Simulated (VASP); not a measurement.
# Ti3Ga (P6_3/mmc) in VASP: notebook

The runs below take Ti3Ga through single point, with r2SCAN.

Program: VASP 6.6.1. These are calculated values, not measurements. Logs are shortened: lines on timing, memory, paths and dates and some standing lists are left out, and cuts for length are marked.

## Step 1: The cell of the first run

Symmetry: P6_3/mmc, No. 194, hexagonal system. Conventional cell: a = 5.681 Å, b = 5.681 Å, c = 4.625 Å, α = 90.00°, β = 90.00°, γ = 120.00°. Ti (site symmetry mm2) has 8 Ti at 2.78 to 2.90 Å and 4 Ga at 2.81 to 2.84 Å within 3.7 Å. Ga (site symmetry -6m2) has 12 Ti at 2.81 to 2.84 Å within 3.7 Å.

## Step 2: Single point, r2SCAN

The input, POSCAR:

```
Ti3Ga
1.0
    5.6808776671      0.0000000000      0.0000000000
   -2.8404388336      4.9197843755      0.0000000000
    0.0000000000      0.0000000000      4.6247052470
Ti Ga
6 2
Direct
    0.8295832744      0.6591665488      0.2500000000
    0.1704167256      0.8295832744      0.7500000000
    0.3408334512      0.1704167256      0.2500000000
    0.1704167256      0.3408334512      0.7500000000
    0.8295832744      0.1704167256      0.2500000000
    0.6591665488      0.8295832744      0.7500000000
    0.3333333333      0.6666666667      0.2500000000
    0.6666666667      0.3333333333      0.7500000000
```

The input, INCAR.step1:

```
ALGO     = Normal         # electronic algorithm
EDIFF    = 1E-4           # SCF threshold, eV
ENCUT    = 520            # plane-wave cutoff, eV
GGA      = PE             # functional
ISMEAR   = 0              # smearing method
LASPH    = True           # aspherical terms in the spheres
LCHARG   = False          # write CHGCAR
LREAL    = False          # projectors in reciprocal space
LWAVE    = True           # write WAVECAR
NBANDS   = 59             # bands
NELM     = 80             # most SCF steps
PREC     = Accurate       # precision mode
SIGMA    = 0.1            # smearing width, eV
```

The input, INCAR.step2:

```
ALGO     = Normal         # electronic algorithm
EDIFF    = 1E-6           # SCF threshold, eV
ENCUT    = 520            # plane-wave cutoff, eV
ISIF     = 2              # what is computed and relaxed
ISMEAR   = 0              # smearing method
ISTART   = 1            
LASPH    = True           # aspherical terms in the spheres
LCHARG   = False          # write CHGCAR
LMIXTAU  = True         
LREAL    = False          # projectors in reciprocal space
LWAVE    = False          # write WAVECAR
METAGGA  = R2SCAN         # meta-GGA
NBANDS   = 59             # bands
NELM     = 80             # most SCF steps
PREC     = Accurate       # precision mode
SIGMA    = 0.1            # smearing width, eV
```

The input, KPOINTS:

```
k-points
0
Gamma
  6 6 4
```

Potentials or basis: VASP PAW PBE potentials, release 64 (Ti_sv, Ga_d).

Run with:

```bash
$ cat potpaw_PBE.64/Ti_sv/POTCAR potpaw_PBE.64/Ga_d/POTCAR > POTCAR
$ cp INCAR.step1 INCAR
$ mpirun -np 1 vasp_std > vasp.out
$ cp INCAR.step2 INCAR
$ mpirun -np 1 vasp_std > vasp.out
```

OUTCAR:

```text
EDIFF = 1E-6
   ENCUT = 520
   ISIF = 2
   ISMEAR = 0
   ISTART = 1
   LASPH = True
   LREAL = False
   METAGGA = R2SCAN
   NELM = 80
   PREC = Accurate

 ion  position               nearest neighbor table
   1  0.830  0.659  0.250-   3 2.78   5 2.78   8 2.81   8 2.81   7 2.84   7 2.84   2 2.86   2 2.86
                             6 2.86   6 2.86   3 2.90   5 2.90
   2  0.170  0.830  0.750-   6 2.78   4 2.78   7 2.81   7 2.81   8 2.84   8 2.84   1 2.86   1 2.86
                             3 2.86   3 2.86   6 2.90   4 2.90
   3  0.341  0.170  0.250-   1 2.78   5 2.78   8 2.81   8 2.81   7 2.84   7 2.84   2 2.86   2 2.86
                             4 2.86   4 2.86   1 2.90   5 2.90
   4  0.170  0.341  0.750-   6 2.78   2 2.78   7 2.81   7 2.81   8 2.84   8 2.84   5 2.86   5 2.86
                             3 2.86   3 2.86   6 2.90   2 2.90
   5  0.830  0.170  0.250-   3 2.78   1 2.78   8 2.81   8 2.81   7 2.84   7 2.84   4 2.86   4 2.86
                             6 2.86   6 2.86   3 2.90   1 2.90
   6  0.659  0.830  0.750-   4 2.78   2 2.78   7 2.81   7 2.81   8 2.84   8 2.84   5 2.86   5 2.86
                             1 2.86   1 2.86   4 2.90   2 2.90
   7  0.333  0.667  0.250-   2 2.81   2 2.81   6 2.81   6 2.81   4 2.81   4 2.81   1 2.84   3 2.84
                             5 2.84   5 2.84   1 2.84   3 2.84
   8  0.667  0.333  0.750-   5 2.81   5 2.81   3 2.81   3 2.81   1 2.81   1 2.81   4 2.84   6 2.84
                             2 2.84   2 2.84   4 2.84   6 2.84

  LATTYP: Found a hexagonal cell.
 ALAT       =     5.6808776671
 C/A-ratio  =     0.8140828791

  Lattice vectors:

 A1 = (   5.6808776671,   0.0000000000,   0.0000000000)
 A2 = (  -2.8404388336,   4.9197843755,   0.0000000000)
 A3 = (   0.0000000000,   0.0000000000,   4.6247052470)

Analysis of symmetry for initial positions (statically):
=====================================================================
 Subroutine PRICEL returns:
 Original cell was already a primitive cell.

 Routine SETGRP: Setting up the symmetry group for a
 hexagonal supercell.

 Subroutine GETGRP returns: Found 24 space group operations
 (whereof 12 operations were pure point group operations)
 out of a pool of 24 trial point group operations.

The static configuration has the point symmetry D_3d.
 The point group associated with its full space group is D_6h.

Analysis of symmetry for dynamics (positions and initial velocities):
=====================================================================
[... 124 lines left out ...]
   NFREE  =      0    steps in history (QN), initial steepest desc. (CG)
   ISIF   =      2    stress and relaxation
   ISYM   =      2    0-nonsym 1-usesym 2-fastsym
   POTIM  = 0.5000    time-step for ionic-motion
   TEBEG  =    0.0;   TEEND  =   0.0 temperature during run
   PSTRESS=    0.0 pullay stress
   NELECT =      98.0000    total number of electrons
   NUPDOWN=      -1.0000    fix difference up-down
   EMIN   =  10.00;   EMAX   =-10.00  energy-range for DOS
   EFERMI =   0.00;   METHOD = LEGACY
   ISMEAR =     0;   SIGMA  =   0.10  broadening in eV -4-tet -1-fermi 0-gaus
   EFERMI_NEDOS =   21; number of points for ismear=-14 and -15
   IALGO  =     38    algorithm
   IMIX   =      4    mixing-type and parameters
     AMIX     =   0.40;   BMIX     =  1.00
     AMIX_MAG =   1.60;   BMIX_MAG =  1.00
  volume/ion in A,a.u.               =      16.16       109.03
  Fermi-wavevector in a.u.,A,eV,Ry     =   1.492800  2.820983 30.319934  2.228452
  Thomas-Fermi vector in A             =   2.605282
   LORBIT       =      0    0 simple, 1 ext, 2 COOP (PROOUT), +10 PAW based schemes
   METAGGA = R2SCAN    functional components
   LHFCALC =     F    Hartree Fock is set to
   AEXX    =    0.0000 exact exchange contribution
   IVDW    =     0    specifies the selected vdW correction
   LEPSILON=     F    determine dielectric tensor
   LRPA    =     F    only Hartree local field effects (RPA)
 non-spin polarized calculation
 Gauss-broadening in eV      SIGMA  =   0.10
  energy-cutoff  :      520.00
  volume of cell :      129.25
 maximum number of plane-waves:      3504
   NGX = 21   NGY = 21   NGZ = 17

 number of electron      98.0000010 magnetization

 Free energy of the ion-electron system (eV)
  ---------------------------------------------------
  ext. energy  EPLUGINS =         0.00000000
  ---------------------------------------------------
  free energy    TOTEN  =      -103.44201422 eV

  energy without entropy =     -103.40202319  energy(sigma->0) =     -103.42201870

 E-fermi :   8.3036     XC(G=0): -12.8570

 val. band max:        8.2949484663   @ k =   0.1667   0.1667   0.5000
 cond. band min:       8.3055750113   @ k =   0.3333   0.3333   0.5000
 fundamental gap:      0.0106265451
 Fermi energy:         8.3035814505

 k-point     1 :       0.0000    0.0000    0.0000
  band No.  band energies     occupation
      1     -50.6141      2.00000
      2     -50.5079      2.00000
      3     -50.4994      2.00000
      4     -50.4994      2.00000
      5     -50.4488      2.00000
      6     -50.4488      2.00000
[... 1291 lines left out ...]
     58      10.2048      0.00000
     59      10.2792      0.00000

------------------------ aborting loop because EDIFF is reached ----------------------------------------

  FORCE on cell =-STRESS in cart. coord.  units (eV):
  Direction    XX          YY          ZZ          XY          YZ          ZX
  --------------------------------------------------------------------------------------
  -------------------------------------------------------------------------------------
  Total        0.3509149      0.3509149      0.3703000     -0.0000000      0.0000000     -0.0000000
  in kB        4.3497753      4.3497753      4.5900634     -0.0000000      0.0000000     -0.0000000
  external PRESSURE =       4.4298714 kB  Pullay stress =       0.0000000 kB

 VOLUME and BASIS-vectors are now :
 -----------------------------------------------------------------------------
  energy-cutoff  :      520.00
  volume of cell :      129.25
      direct lattice vectors                 reciprocal lattice vectors
     5.680877667  0.000000000  0.000000000     0.176029138  0.101630470  0.000000000
    -2.840438834  4.919784375  0.000000000     0.000000000  0.203260941  0.000000000
     0.000000000  0.000000000  4.624705247     0.000000000  0.000000000  0.216229997

 POSITION                                       TOTAL-FORCE (eV/Angst)
 -----------------------------------------------------------------------------------
      2.84044      3.24296      1.15618         0.000000     -0.003840      0.000000
     -1.38826      4.08137      3.46853         0.003326     -0.001920      0.000000
      1.45217      0.83841      1.15618         0.003326      0.001920      0.000000
     -0.00000      1.67683      3.46853        -0.000000      0.003840     -0.000000
      4.22870      0.83841      1.15618        -0.003326      0.001920     -0.000000
      1.38826      4.08137      3.46853        -0.003326     -0.001920      0.000000
     -0.00000      3.27986      1.15618         0.000000      0.000000      0.000000
      2.84044      1.63993      3.46853         0.000000      0.000000      0.000000
 -----------------------------------------------------------------------------------
    total drift:                               -0.000001      0.000000     -0.000000

  FREE ENERGIE OF THE ION-ELECTRON SYSTEM (eV)
  ---------------------------------------------------
  free  energy   TOTEN  =      -103.4420142189 eV

  energy  without entropy=     -103.4020231854  energy(sigma->0) =     -103.42201870
```

OSZICAR.step1:

```text
N       E                     dE             d eps       ncg     rms          rms(c)
DAV:   1     0.131253142705E+04    0.13125E+04   -0.47432E+04  2502   0.248E+03
DAV:   2     0.157872989874E+03   -0.11547E+04   -0.11335E+04  2478   0.721E+02
DAV:   3    -0.285824946004E+02   -0.18646E+03   -0.18021E+03  3194   0.234E+02
DAV:   4    -0.596704714224E+02   -0.31088E+02   -0.30174E+02  3764   0.768E+01
DAV:   5    -0.623313496879E+02   -0.26609E+01   -0.26335E+01  3892   0.191E+01    0.219E+01
DAV:   6    -0.552222798245E+02    0.71091E+01   -0.36032E+01  3220   0.337E+01    0.493E+00
DAV:   7    -0.553218166356E+02   -0.99537E-01   -0.31171E+00  3364   0.827E+00    0.385E+00
DAV:   8    -0.553652750176E+02   -0.43458E-01   -0.33443E-01  3680   0.318E+00    0.142E+00
DAV:   9    -0.553805497646E+02   -0.15275E-01   -0.63487E-02  3220   0.138E+00    0.326E-01
DAV:  10    -0.553821373442E+02   -0.15876E-02   -0.16520E-02  3645   0.629E-01    0.838E-02
DAV:  11    -0.553821643967E+02   -0.27052E-04   -0.16909E-03  3132   0.224E-01    0.424E-02
DAV:  12    -0.553821290837E+02    0.35313E-04   -0.15367E-04  2229   0.655E-02
   1 F= -.55382129E+02 E0= -.55360446E+02  d E =-.433661E-01
```

Wall time 25 min (1 thread of Oxide Virtual Turin-like, shared host); peak memory 0.29 GiB.

Results:

```yaml
Free_energy: -103.4420 eV
Pressure: 0.4 GPa
Largest_force: 0.004 eV/Å
Band_gap_on_the_k_mesh: zero (bands 49 and 50 overlap by 0.28 eV)
```

Forces in eV/Å, atoms in the order of the input:
```
Ti   0.000 -0.004  0.000
Ti   0.003 -0.002  0.000
Ti   0.003  0.002  0.000
Ti   0.000  0.004  0.000
Ti  -0.003  0.002  0.000
Ti  -0.003 -0.002  0.000
Ga   0.000  0.000  0.000
Ga   0.000  0.000  0.000
```

Caveat: the PAW data sets were made with another functional, which shifts forces and pressure a little.

## Step 3: Single point, r2SCAN

This run uses another cell than the first one, of 16.54 Å³/atom.

The input, POSCAR:

```
Ti3Ga
1.0
    5.7420009230      0.0000000000      0.0000000000
   -2.8710004615      4.9727186678      0.0000000000
    0.0000000000      0.0000000000      4.6350000000
Ti Ga
6 2
Direct
    0.8330000000      0.6660000000      0.2500000000
    0.1670000000      0.8330000000      0.7500000000
    0.3340000000      0.1670000000      0.2500000000
    0.1670000000      0.3340000000      0.7500000000
    0.8330000000      0.1670000000      0.2500000000
    0.6660000000      0.8330000000      0.7500000000
    0.3333333333      0.6666666667      0.2500000000
    0.6666666667      0.3333333333      0.7500000000
```

The input, INCAR.step1:

```
SYSTEM = Ti3Ga
ALGO = Normal
EDIFF = 1E-4
ENCUT = 520
GGA = PE
ISMEAR = 0
LASPH = .True.
LCHARG = .False.
LREAL = .False.
LWAVE = .True.
NBANDS = 59
NELM = 80
PREC = Accurate
SIGMA = 0.1
```

The input, INCAR.step2:

```
SYSTEM = Ti3Ga
ALGO = Normal
EDIFF = 1E-7
ENCUT = 520
ISIF = 2
ISMEAR = 0
ISTART = 1
LASPH = .True.
LCHARG = .True.
LELF = .True.
LMIXTAU = .True.
LREAL = .False.
LVHAR = .True.
LWAVE = .False.
METAGGA = R2SCAN
NBANDS = 59
NELM = 80
PREC = Accurate
SIGMA = 0.1
```

The input, KPOINTS:

```
k-points
0
Gamma
  6 6 4
  0 0 0
```

Potentials or basis: VASP PAW PBE potentials, release 64 (Ti_sv, Ga_d).

Run with:

```bash
$ cat potpaw_PBE.64/Ti_sv/POTCAR potpaw_PBE.64/Ga_d/POTCAR > POTCAR
$ cp INCAR.step1 INCAR
$ mpirun -np 1 vasp_std > vasp.out
$ cp INCAR.step2 INCAR
$ mpirun -np 1 vasp_std > vasp.out
```

Run time: 33 min. Hardware: 1 thread of Oxide Virtual Turin-like, shared host; peak memory 0.34 GiB.

It converged, with:

| Quantity | Value |
| --- | --- |
| Free energy | -103.3788 eV |
| Pressure | -2.2 GPa |
| Largest force | 0.423 eV/Å |
| Band gap on the k mesh | zero (bands 49 and 50 overlap by 0.22 eV) |

Forces in eV/Å, atoms in the order of the input:
```
Ti   0.000 -0.423  0.000
Ti   0.367 -0.212  0.000
Ti   0.367  0.212  0.000
Ti   0.000  0.423  0.000
Ti  -0.367  0.212  0.000
Ti  -0.367 -0.212  0.000
Ga   0.000  0.000  0.000
Ga   0.000  0.000  0.000
```

Stress tensor (GPa, compression positive):
```
-2.59  0.00  0.00
 0.00 -2.59  0.00
 0.00  0.00 -1.57
```

Levels at points of the mesh, in eV from the Fermi level:
```
           k point  band 46  band 47  band 48  band 49  band 50  band 51  band 52  band 53
(0.00, 0.00, 0.00)    -0.66    -0.66    -0.55    -0.46    -0.16     0.85     0.85     0.87
(0.50, 0.00, 0.00)    -0.49    -0.44    -0.35    -0.21     0.69     0.79     0.84     0.85
(0.00, 0.00, 0.50)    -0.72    -0.63    -0.63    -0.11    -0.11     0.41     0.41     0.41
(0.50, 0.00, 0.50)    -0.34    -0.13    -0.13     0.06     0.06     0.39     0.39     0.73
```

Caveat: the PAW data sets were made with another functional, which shifts forces and pressure a little.
